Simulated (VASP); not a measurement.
# Ca3GeN (P4/mmm) in VASP: further runs, part 2 of 2

VASP 6.6.1. Earlier steps stand in the parts before.

### Step 3. Single point, PBEsol (strain +0.080 along x and y, +0.000 along z)

INCAR

```
ALGO = Normal
EDIFF = 1E-6
ENCUT = 520
GGA = PS
ISIF = 2
ISMEAR = 0
LASPH = True
LCHARG = False
LREAL = False
LWAVE = False
NBANDS = 32
NELM = 80
PREC = Accurate
SIGMA = 0.15
```

KPOINTS

```
k-points
0
Gamma
  10 10 10
```

POSCAR

```
Ca3GeN
1.0
    5.1378840000      0.0000000000      0.0000000000
    0.0000000000      5.1378840000      0.0000000000
    0.0000000000      0.0000000000      4.7573000000
Ca Ge N
3 1 1
Direct
    0.0000000000      0.5000000000      0.5000000000
    0.5000000000      0.0000000000      0.5000000000
    0.5000000000      0.5000000000      0.0000000000
    0.0000000000      0.0000000000      0.0000000000
    0.5000000000      0.5000000000      0.5000000000
```

Potentials or basis: VASP PAW PBE potentials, release 64 (Ca_sv, Ge_d, N).

On the command line:

```
$ cat potpaw_PBE.64/Ca_sv/POTCAR potpaw_PBE.64/Ge_d/POTCAR potpaw_PBE.64/N/POTCAR > POTCAR
$ mpirun -np 1 vasp_std > vasp.out
```

OUTCAR:

```text
EDIFF = 1E-6
   ENCUT = 520
   GGA = PS
   ISIF = 2
   ISMEAR = 0
   LASPH = True
   LREAL = False
   NELM = 80
   PREC = Accurate

 ion  position               nearest neighbor table
   1  0.000  0.500  0.500-
   2  0.500  0.000  0.500-
   3  0.500  0.500  0.000-   5 2.38   5 2.38
   4  0.000  0.000  0.000-
   5  0.500  0.500  0.500-   3 2.38   3 2.38

  LATTYP: Found a simple tetragonal cell.
 ALAT       =     5.1378840000
 C/A-ratio  =     0.9259259259

  Lattice vectors:

 A1 = (   5.1378840000,   0.0000000000,   0.0000000000)
 A2 = (   0.0000000000,   5.1378840000,   0.0000000000)
 A3 = (   0.0000000000,   0.0000000000,   4.7573000000)

Analysis of symmetry for initial positions (statically):
=====================================================================
 Subroutine PRICEL returns:
 Original cell was already a primitive cell.

 Routine SETGRP: Setting up the symmetry group for a
 simple tetragonal supercell.

 Subroutine GETGRP returns: Found 16 space group operations
 (whereof 16 operations were pure point group operations)
 out of a pool of 16 trial point group operations.

The static configuration has the point symmetry D_4h.

Analysis of symmetry for dynamics (positions and initial velocities):
=====================================================================
 Subroutine PRICEL returns:
 Original cell was already a primitive cell.

 Routine SETGRP: Setting up the symmetry group for a
 simple tetragonal supercell.

 Subroutine GETGRP returns: Found 16 space group operations
 (whereof 16 operations were pure point group operations)
 out of a pool of 16 trial point group operations.

The dynamic configuration has the point symmetry D_4h.

[... 120 lines left out ...]
   EFERMI_NEDOS =   21; number of points for ismear=-14 and -15
   IALGO  =     38    algorithm
   IMIX   =      4    mixing-type and parameters
     AMIX     =   0.40;   BMIX     =  1.00
     AMIX_MAG =   1.60;   BMIX_MAG =  1.00
  volume/ion in A,a.u.               =      25.12       169.49
  Fermi-wavevector in a.u.,A,eV,Ry     =   1.196273  2.260629 19.470893  1.431070
  Thomas-Fermi vector in A             =   2.332218
   LORBIT       =      0    0 simple, 1 ext, 2 COOP (PROOUT), +10 PAW based schemes
   GGA     = PS    functional components
   LHFCALC =     F    Hartree Fock is set to
   AEXX    =    0.0000 exact exchange contribution
   IVDW    =     0    specifies the selected vdW correction
   LEPSILON=     F    determine dielectric tensor
   LRPA    =     F    only Hartree local field effects (RPA)
 non-spin polarized calculation
 Gauss-broadening in eV      SIGMA  =   0.15
  energy-cutoff  :      520.00
  volume of cell :      125.58
 maximum number of plane-waves:      3434
 NGX is ok and might be reduce to    40
   NGX = 19   NGY = 19   NGZ = 17

 number of electron      49.0000006 magnetization

 Free energy of the ion-electron system (eV)
  ---------------------------------------------------
  ext. energy  EPLUGINS =         0.00000000
  ---------------------------------------------------
  free energy    TOTEN  =       -23.46724336 eV

  energy without entropy =      -23.42950379  energy(sigma->0) =      -23.44837358

 E-fermi :   2.3944     XC(G=0):  -9.1706

 val. band max:        2.3933961592   @ k =   0.1000   0.0000   0.1000
 cond. band min:       2.3982414177   @ k =   0.5000   0.4000   0.1000
 fundamental gap:      0.0048452585
 Fermi energy:         2.3943529246

 k-point     1 :       0.0000    0.0000    0.0000
  band No.  band energies     occupation
      1     -37.8151      2.00000
      2     -37.7874      2.00000
      3     -37.2999      2.00000
      4     -20.9654      2.00000
      5     -20.9562      2.00000
      6     -20.9562      2.00000
[... 829 lines left out ...]
     31       5.7091      0.00000
     32       6.6442      0.00000

 [... further k-points ...]

------------------------ aborting loop because EDIFF is reached ----------------------------------------

  FORCE on cell =-STRESS in cart. coord.  units (eV):
  Direction    XX          YY          ZZ          XY          YZ          ZX
  --------------------------------------------------------------------------------------
  -------------------------------------------------------------------------------------
  Total       -5.7977845     -5.7977845     -3.1565361      0.0000000      0.0000000     -0.0000000
  in kB      -73.9679391    -73.9679391    -40.2709821      0.0000000      0.0000000     -0.0000000
  external PRESSURE =     -62.7356201 kB  Pullay stress =       0.0000000 kB

 VOLUME and BASIS-vectors are now :
 -----------------------------------------------------------------------------
  energy-cutoff  :      520.00
  volume of cell :      125.58
      direct lattice vectors                 reciprocal lattice vectors
     5.137884000  0.000000000  0.000000000     0.194632654  0.000000000  0.000000000
     0.000000000  5.137884000  0.000000000     0.000000000  0.194632654  0.000000000
     0.000000000  0.000000000  4.757300000     0.000000000  0.000000000  0.210203267

 POSITION                                       TOTAL-FORCE (eV/Angst)
 -----------------------------------------------------------------------------------
      0.00000      2.56894      2.37865         0.000000      0.000000      0.000000
      2.56894      0.00000      2.37865         0.000000      0.000000      0.000000
      2.56894      2.56894      0.00000         0.000000      0.000000      0.000000
      0.00000      0.00000      0.00000         0.000000      0.000000      0.000000
      2.56894      2.56894      2.37865         0.000000      0.000000      0.000000
 -----------------------------------------------------------------------------------
    total drift:                               -0.000000      0.000000     -0.000000

  FREE ENERGIE OF THE ION-ELECTRON SYSTEM (eV)
  ---------------------------------------------------
  free  energy   TOTEN  =       -23.4672433613 eV

  energy  without entropy=      -23.4295037899  energy(sigma->0) =      -23.44837358
```

OSZICAR:

```text
N       E                     dE             d eps       ncg     rms          rms(c)
DAV:   1     0.527363776630E+03    0.52736E+03   -0.23592E+04  9296   0.223E+03
DAV:   2     0.445601478963E+02   -0.48280E+03   -0.46669E+03  8224   0.689E+02
DAV:   3    -0.226095804538E+02   -0.67170E+02   -0.66044E+02 12112   0.164E+02
DAV:   4    -0.273584764092E+02   -0.47489E+01   -0.47130E+01 11080   0.481E+01
DAV:   5    -0.276651592220E+02   -0.30668E+00   -0.30638E+00 14392   0.948E+00    0.114E+01
DAV:   6    -0.239248087638E+02    0.37404E+01   -0.27940E+01  9872   0.156E+01    0.653E+00
DAV:   7    -0.235959471796E+02    0.32886E+00   -0.33450E+00 10360   0.637E+00    0.296E+00
DAV:   8    -0.234675732580E+02    0.12837E+00   -0.73299E-01 10096   0.461E+00    0.600E-01
DAV:   9    -0.234697590945E+02   -0.21858E-02   -0.71813E-02 11544   0.130E+00    0.469E-01
DAV:  10    -0.234704670299E+02   -0.70794E-03   -0.52986E-02 10912   0.108E+00    0.235E-01
DAV:  11    -0.234674516845E+02    0.30153E-02   -0.80687E-03 10416   0.564E-01    0.783E-02
DAV:  12    -0.234672582544E+02    0.19343E-03   -0.25663E-03 10664   0.258E-01    0.306E-02
DAV:  13    -0.234672433357E+02    0.14919E-04   -0.18124E-04 11400   0.901E-02    0.130E-02
DAV:  14    -0.234672440479E+02   -0.71218E-06   -0.37221E-05 11776   0.320E-02    0.775E-03
DAV:  15    -0.234672435614E+02    0.48649E-06   -0.16863E-05  8352   0.149E-02    0.472E-03
DAV:  16    -0.234672433613E+02    0.20015E-06   -0.36147E-06  8264   0.767E-03
   1 F= -.23467243E+02 E0= -.23448374E+02  d E =-.377396E-01
```

It took 11 min on 1 thread of Oxide Virtual Turin-like, shared host; peak memory 0.54 GiB.

What came out:

```
Free energy : -23.4672 eV
Pressure    : -6.3 GPa
```

Stress tensor (GPa, compression positive):
```
-7.40  0.00  0.00
 0.00 -7.40  0.00
 0.00  0.00 -4.03
```

Caveat: the cell differs from its parent crystal (strain +0.080 along x and y, +0.000 along z); the PAW data sets were made with another functional, which shifts forces and pressure a little.
